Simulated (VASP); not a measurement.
# NaPt (P-6m2) in VASP: a series of runs

The runs below take NaPt through single point, with PBEsol.

All numbers are computed with VASP 6.6.1; they aren't measurements. Logs are shortened: lines on timing, memory, paths and dates and some standing lists are left out, and cuts for length are marked.

### 1 The crystal as given

The structure is hexagonal, space group P-6m2 (No. 187). Conventional cell: a = 2.890 Å, b = 2.890 Å, c = 4.759 Å, α = 90.00°, β = 90.00°, γ = 120.00°. Na (site symmetry -6m2) is surrounded by 6 Na at 2.89 Å and 6 Pt at 2.91 Å. Pt (site symmetry -6m2) is surrounded by 6 Pt at 2.89 Å and 6 Na at 2.91 Å.

The cell comes from a database or a generator and needn't be the stable form of this composition.

### 2 Single point, PBEsol

The input, INCAR:

```
PREC = Accurate ; ENCUT = 520
EDIFF = 1E-7 ; ISMEAR = 0
SIGMA = 0.15 ; LREAL = False
LASPH = True ; NELM = 100
ALGO = Fast ; ISIF = 2
LWAVE = False ; LCHARG = True
GGA = PS ; LELF = True
LVHAR = True ; NBANDS = 16
```

The input, KPOINTS:

```
regular mesh
0
Gamma
  21 21 12
```

The input, POSCAR:

```
NaPt
1.0
    2.8900283451      0.0000000000      0.0000000000
   -1.4450141726      2.5028379645      0.0000000000
    0.0000000000      0.0000000000      4.7585513525
Na Pt
1 1
Direct
    0.6666666667      0.3333333333      0.5000000000
    0.3333333333      0.6666666667      0.0000000000
```

Potentials or basis: VASP PAW PBE potentials, release 64 (Na_pv, Pt).

The run is started by

```sh
> cat potpaw_PBE.64/Na_pv/POTCAR potpaw_PBE.64/Pt/POTCAR > POTCAR
> mpirun -np 1 vasp_std > vasp.out
```

OUTCAR:

```text
PREC = Accurate
   ENCUT = 520
   EDIFF = 1E-7
   ISMEAR = 0
   LREAL = False
   LASPH = True
   NELM = 100
   ISIF = 2
   GGA = PS

 ion  position               nearest neighbor table
   1  0.667  0.333  0.500-   2 2.91   2 2.91   2 2.91   2 2.91   2 2.91   2 2.91
   2  0.333  0.667  0.000-   1 2.91   1 2.91   1 2.91   1 2.91   1 2.91   1 2.91

  LATTYP: Found a hexagonal cell.
 ALAT       =     2.8900283451
 C/A-ratio  =     1.6465414122

  Lattice vectors:

 A1 = (   2.8900283451,   0.0000000000,   0.0000000000)
 A2 = (  -1.4450141726,   2.5028379645,   0.0000000000)
 A3 = (   0.0000000000,   0.0000000000,   4.7585513525)

Analysis of symmetry for initial positions (statically):
=====================================================================
 Subroutine PRICEL returns:
 Original cell was already a primitive cell.

 Routine SETGRP: Setting up the symmetry group for a
 hexagonal supercell.

 Subroutine GETGRP returns: Found 12 space group operations
 (whereof 12 operations were pure point group operations)
 out of a pool of 24 trial point group operations.

The static configuration has the point symmetry D_3h.

Analysis of symmetry for dynamics (positions and initial velocities):
=====================================================================
 Subroutine PRICEL returns:
 Original cell was already a primitive cell.

 Routine SETGRP: Setting up the symmetry group for a
 hexagonal supercell.

 Subroutine GETGRP returns: Found 12 space group operations
 (whereof 12 operations were pure point group operations)
 out of a pool of 24 trial point group operations.

The dynamic configuration has the point symmetry D_3h.

 Subroutine INISYM returns: Found 12 space group operations
 (whereof 12 operations are pure point group operations),
 and found     1 'primitive' translations

----------------------------------------------------------------------------------------

                                     Primitive cell

  volume of cell :      34.4199

  direct lattice vectors                    reciprocal lattice vectors
     2.890028345  0.000000000  0.000000000     0.346017368  0.199773220  0.000000000
    -1.445014173  2.502837964  0.000000000     0.000000000  0.399546441  0.000000000
     0.000000000  0.000000000  4.758551352     0.000000000  0.000000000  0.210147990

  length of vectors
     2.890028345  2.890028345  4.758551352     0.399546441  0.399546441  0.210147990

  position of ions in fractional coordinates (direct lattice)
     0.666666667  0.333333333  0.500000000
     0.333333333  0.666666667  0.000000000

  ion indices of the primitive-cell ions
   primitive index   ion index
                 1           1
                 2           2

----------------------------------------------------------------------------------------

 KPOINTS: regular mesh

Automatic generation of k-mesh.
 Grid dimensions read from file:
 generate k-points for:   21   21   12

 Generating k-lattice:

  Cartesian coordinates                     Fractional coordinates (reciprocal lattice)
     0.016477018  0.009513010  0.000000000     0.047619048  0.000000000  0.000000000
     0.000000000  0.019026021  0.000000000     0.000000000  0.047619048  0.000000000
     0.000000000  0.000000000  0.017512332     0.000000000  0.000000000  0.083333333

  Length of vectors
     0.019026021  0.019026021  0.017512332

  Shift w.r.t. Gamma in fractional coordinates (k-lattice)
     0.000000000  0.000000000  0.000000000

 Subroutine IBZKPT returns following result:
 ===========================================

 Found    336 irreducible k-points:

 Following reciprocal coordinates:
            Coordinates               Weight
  0.000000  0.000000  0.000000      1.000000
  0.047619 -0.000000  0.000000      6.000000
  0.095238 -0.000000  0.000000      6.000000
  0.142857 -0.000000  0.000000      6.000000
  0.190476 -0.000000  0.000000      6.000000
  0.238095  0.000000  0.000000      6.000000
[... 16 lines left out ...]
  0.142857  0.095238  0.000000     12.000000
  0.190476  0.095238  0.000000     12.000000
 [... further k-points ...]
   k-points           NKPTS =    336   k-points in BZ     NKDIM =    336   number of bands    NBANDS=     16
   number of dos      NEDOS =    301   number of ions     NIONS =      2
   total plane-waves  NPLWV =  20736
   dimension x,y,z NGX =    24 NGY =   24 NGZ =   36
   dimension x,y,z NGXF=    48 NGYF=   48 NGZF=   72
   ions per type =               1   1
   NGX,Y,Z   is equivalent  to a cutoff of  13.81, 13.81, 12.58 a.u.
   NGXF,Y,Z  is equivalent  to a cutoff of  27.61, 27.61, 25.15 a.u.
 SYSTEM =  unknown system
   PREC   = accura    normal or accurate (medium, high low for compatibility)
   ISTART =      0    job   : 0-new  1-cont  2-samecut
   ICHARG =      2    charge: 1-file 2-atom 10-const
   ISPIN  =      1    spin polarized calculation?
   LNONCOLLINEAR =      F non collinear calculations
   LSORBIT =      F    spin-orbit coupling
   LASPH  =      T    aspherical Exc in radial PAW
   ENCUT  =  520.0 eV  38.22 Ry    6.18 a.u.   5.37  5.37  8.85*2*pi/ulx,y,z
   NELM   =    100;   NELMIN=  2; NELMDL= -5     # of ELM steps
   EDIFF  = 0.1E-06   stopping-criterion for ELM
   LREAL  =      F    real-space projection
   EDIFFG = 0.1E-05   stopping-criterion for IOM
   NSW    =      0    number of steps for IOM
   IBRION =     -1    ionic relax: 0-MD 1-quasi-New 2-CG
   NFREE  =      0    steps in history (QN), initial steepest desc. (CG)
   ISIF   =      2    stress and relaxation
   ISYM   =      2    0-nonsym 1-usesym 2-fastsym
   POTIM  = 0.5000    time-step for ionic-motion
   TEBEG  =    0.0;   TEEND  =   0.0 temperature during run
   PSTRESS=    0.0 pullay stress
   NELECT =      17.0000    total number of electrons
   NUPDOWN=      -1.0000    fix difference up-down
   EMIN   =  10.00;   EMAX   =-10.00  energy-range for DOS
   EFERMI =   0.00;   METHOD = LEGACY
   ISMEAR =     0;   SIGMA  =   0.15  broadening in eV -4-tet -1-fermi 0-gaus
   EFERMI_NEDOS =   21; number of points for ismear=-14 and -15
   IALGO  =     68    algorithm
   IMIX   =      4    mixing-type and parameters
     AMIX     =   0.40;   BMIX     =  1.00
     AMIX_MAG =   1.60;   BMIX_MAG =  1.00
  volume/ion in A,a.u.               =      17.21       116.14
  Fermi-wavevector in a.u.,A,eV,Ry     =   1.294061  2.445420 22.784218  1.674593
  Thomas-Fermi vector in A             =   2.425667
   LORBIT       =      0    0 simple, 1 ext, 2 COOP (PROOUT), +10 PAW based schemes
   GGA     = PS    functional components
   LHFCALC =     F    Hartree Fock is set to
   AEXX    =    0.0000 exact exchange contribution
   IVDW    =     0    specifies the selected vdW correction
   LEPSILON=     F    determine dielectric tensor
   LRPA    =     F    only Hartree local field effects (RPA)
 non-spin polarized calculation
 RMM-DIIS sequential band-by-band and
 Gauss-broadening in eV      SIGMA  =   0.15
  energy-cutoff  :      520.00
  volume of cell :       34.42
 maximum number of plane-waves:       966
 NGX is ok and might be reduce to    24
   NGX = 11   NGY = 11   NGZ = 17

 number of electron      16.9999994 magnetization

 Free energy of the ion-electron system (eV)
  ---------------------------------------------------
  ext. energy  EPLUGINS =         0.00000000
  ---------------------------------------------------
  free energy    TOTEN  =        -8.52961515 eV

  energy without entropy =       -8.51972588  energy(sigma->0) =       -8.52467052

 E-fermi :   5.5882     XC(G=0): -10.8524

 val. band max:        5.5827386053   @ k =   0.4762   0.0476   0.4167
 cond. band min:       5.5897063784   @ k =   0.1905   0.1905   0.2500
 fundamental gap:      0.0069677731
 Fermi energy:         5.5881774710

 k-point     1 :       0.0000    0.0000    0.0000
  band No.  band energies     occupation
      1     -18.2207      2.00000
      2     -18.2014      2.00000
      3     -18.2014      2.00000
      4      -1.6233      2.00000
      5       1.6167      2.00000
      6       3.0223      2.00000
[... 8 lines left out ...]
     15      23.9732      0.00000
     16      24.8030      0.00000

 k-point     2 :       0.0476   -0.0000    0.0000
  band No.  band energies     occupation
      1     -18.2195      2.00000
      2     -18.2087      2.00000
      3     -18.2030      2.00000
      4      -1.5477      2.00000
      5       1.6521      2.00000
      6       2.9852      2.00000
[... 8 lines left out ...]
     15      23.9772      0.00000
     16      25.4245      0.00000

 k-point     3 :       0.0952   -0.0000    0.0000
  band No.  band energies     occupation
      1     -18.2299      2.00000
      2     -18.2160      2.00000
      3     -18.2074      2.00000
      4      -1.3247      2.00000
      5       1.7544      2.00000
      6       2.8848      2.00000
[... 8 lines left out ...]
     15      23.8523      0.00000
     16      24.8468      0.00000

 k-point     4 :       0.1429   -0.0000    0.0000
  band No.  band energies     occupation
      1     -18.2630      2.00000
      2     -18.2143      2.00000
      3     -18.2104      2.00000
      4      -0.9671      2.00000
      5       1.9070      2.00000
      6       2.7582      2.00000
[... 8 lines left out ...]
     15      23.1364      0.00000
     16      24.5422      0.00000

 k-point     5 :       0.1905   -0.0000    0.0000
  band No.  band energies     occupation
      1     -18.3047      2.00000
      2     -18.2231      2.00000
      3     -18.2034      2.00000
      4      -0.5033      2.00000
      5       2.0595      2.00000
      6       2.6906      2.00000
[... 8 lines left out ...]
     15      22.1077      0.00000
     16      24.4336      0.00000

 k-point     6 :       0.2381    0.0000    0.0000
  band No.  band energies     occupation
      1     -18.3511      2.00000
      2     -18.2330      2.00000
      3     -18.1954      2.00000
      4       0.0068      2.00000
      5       2.1331      2.00000
      6       2.8213      2.00000
[... 8 lines left out ...]
     15      21.0748      0.00000
     16      24.1692      0.00000

 k-point     7 :       0.2857   -0.0000    0.0000
  band No.  band energies     occupation
      1     -18.3982      2.00000
      2     -18.2431      2.00000
      3     -18.1873      2.00000
      4       0.4425      2.00000
      5       2.2220      2.00000
      6       2.7057      2.00000
[... 8 lines left out ...]
     15      20.1066      0.00000
     16      23.2813      0.00000

 k-point     8 :       0.3333   -0.0000    0.0000
  band No.  band energies     occupation
      1     -18.4416      2.00000
      2     -18.2525      2.00000
      3     -18.1797      2.00000
      4       0.6679      2.00000
      5       2.4372      2.00000
      6       2.4682      2.00000
[... 8 lines left out ...]
     15      19.2347      0.00000
     16      22.6109      0.00000

 k-point     9 :       0.3810   -0.0000    0.0000
  band No.  band energies     occupation
      1     -18.4778      2.00000
      2     -18.2604      2.00000
      3     -18.1733      2.00000
      4       0.7081      2.00000
      5       2.2318      2.00000
      6       2.7839      2.00000
[... 8 lines left out ...]
     15      18.4937      0.00000
     16      22.1597      0.00000
[... 172 lines left out ...]
 k-point    19 :       0.3810    0.0476    0.0000
  band No.  band energies     occupation
      1     -18.4905      2.00000
      2     -18.2678      2.00000
      3     -18.1703      2.00000
      4       0.7598      2.00000
      5       2.1679      2.00000
      6       2.9299      2.00000
[... 8 lines left out ...]
     15      18.1964      0.00000
     16      22.3743      0.00000

 k-point    20 :       0.4286    0.0476    0.0000
  band No.  band energies     occupation
      1     -18.5099      2.00000
      2     -18.2724      2.00000
      3     -18.1668      2.00000
      4       0.7254      2.00000
      5       2.0665      2.00000
      6       3.1171      2.00000
[... 8 lines left out ...]
     15      17.7493      0.00000
     16      22.1573      0.00000

 k-point    21 :       0.4762    0.0476    0.0000
  band No.  band energies     occupation
      1     -18.5166      2.00000
      2     -18.2740      2.00000
      3     -18.1656      2.00000
      4       0.7101      2.00000
      5       2.0325      2.00000
      6       3.1803      2.00000
[... 8 lines left out ...]
     15      17.5886      0.00000
     16      22.0853      0.00000

 k-point    22 :       0.0952    0.0952    0.0000
  band No.  band energies     occupation
      1     -18.2796      2.00000
      2     -18.2201      2.00000
      3     -18.2073      2.00000
      4      -0.7555      2.00000
      5       2.0051      2.00000
      6       2.6412      2.00000
[... 8 lines left out ...]
     15      22.8010      0.00000
     16      24.2917      0.00000

 k-point    23 :       0.1429    0.0952    0.0000
  band No.  band energies     occupation
      1     -18.3172      2.00000
      2     -18.2307      2.00000
      3     -18.2006      2.00000
      4      -0.2931      2.00000
      5       2.1789      2.00000
      6       2.5100      2.00000
[... 8 lines left out ...]
     15      22.9553      0.00000
     16      23.8264      0.00000

 k-point    24 :       0.1905    0.0952    0.0000
  band No.  band energies     occupation
      1     -18.3590      2.00000
      2     -18.2427      2.00000
      3     -18.1930      2.00000
      4       0.2300      2.00000
      5       2.2168      2.00000
      6       2.6019      2.00000
[... 8 lines left out ...]
     15      22.1292      0.00000
     16      23.2464      0.00000

 [... further k-points ...]

------------------------ aborting loop because EDIFF is reached ----------------------------------------

  FORCE on cell =-STRESS in cart. coord.  units (eV):
  Direction    XX          YY          ZZ          XY          YZ          ZX
  --------------------------------------------------------------------------------------
  -------------------------------------------------------------------------------------
  Total       -1.7762147     -1.7762147      0.2890452      0.0000000     -0.0000000      0.0000000
  in kB      -82.6792341    -82.6792341     13.4544749      0.0000000     -0.0000000      0.0000000
  external PRESSURE =     -50.6346644 kB  Pullay stress =       0.0000000 kB

 VOLUME and BASIS-vectors are now :
 -----------------------------------------------------------------------------
  energy-cutoff  :      520.00
  volume of cell :       34.42
      direct lattice vectors                 reciprocal lattice vectors
     2.890028345  0.000000000  0.000000000     0.346017368  0.199773220  0.000000000
    -1.445014173  2.502837964  0.000000000     0.000000000  0.399546441  0.000000000
     0.000000000  0.000000000  4.758551352     0.000000000  0.000000000  0.210147990

 POSITION                                       TOTAL-FORCE (eV/Angst)
 -----------------------------------------------------------------------------------
      1.44501      0.83428      2.37928         0.000000      0.000000      0.000000
     -0.00000      1.66856      0.00000        -0.000000      0.000000      0.000000
 -----------------------------------------------------------------------------------
    total drift:                                0.000000     -0.000000      0.000000

  FREE ENERGIE OF THE ION-ELECTRON SYSTEM (eV)
  ---------------------------------------------------
  free  energy   TOTEN  =        -8.5296151508 eV

  energy  without entropy=       -8.5197258822  energy(sigma->0) =       -8.52467052
```

Run time: 1.9 min. Hardware: 1 thread of Intel Xeon Platinum 8375C at 2.90GHz (Ice Lake), shared host; peak memory 0.3 GiB.

What came out:

```yaml
Free_energy: -8.5296 eV
Pressure: -5.1 GPa
Band_gap_on_the_k_mesh: none (metal or under the smearing width)
```

Stress tensor (GPa, compression positive):
```
-8.27  0.00  0.00
 0.00 -8.27  0.00
 0.00  0.00  1.35
```

Caveat: the PAW data sets were made with another functional, which shifts forces and pressure a little. Spin-orbit coupling is left out, which matters for the levels of Pt.

(Continued in part 2 of 2.)
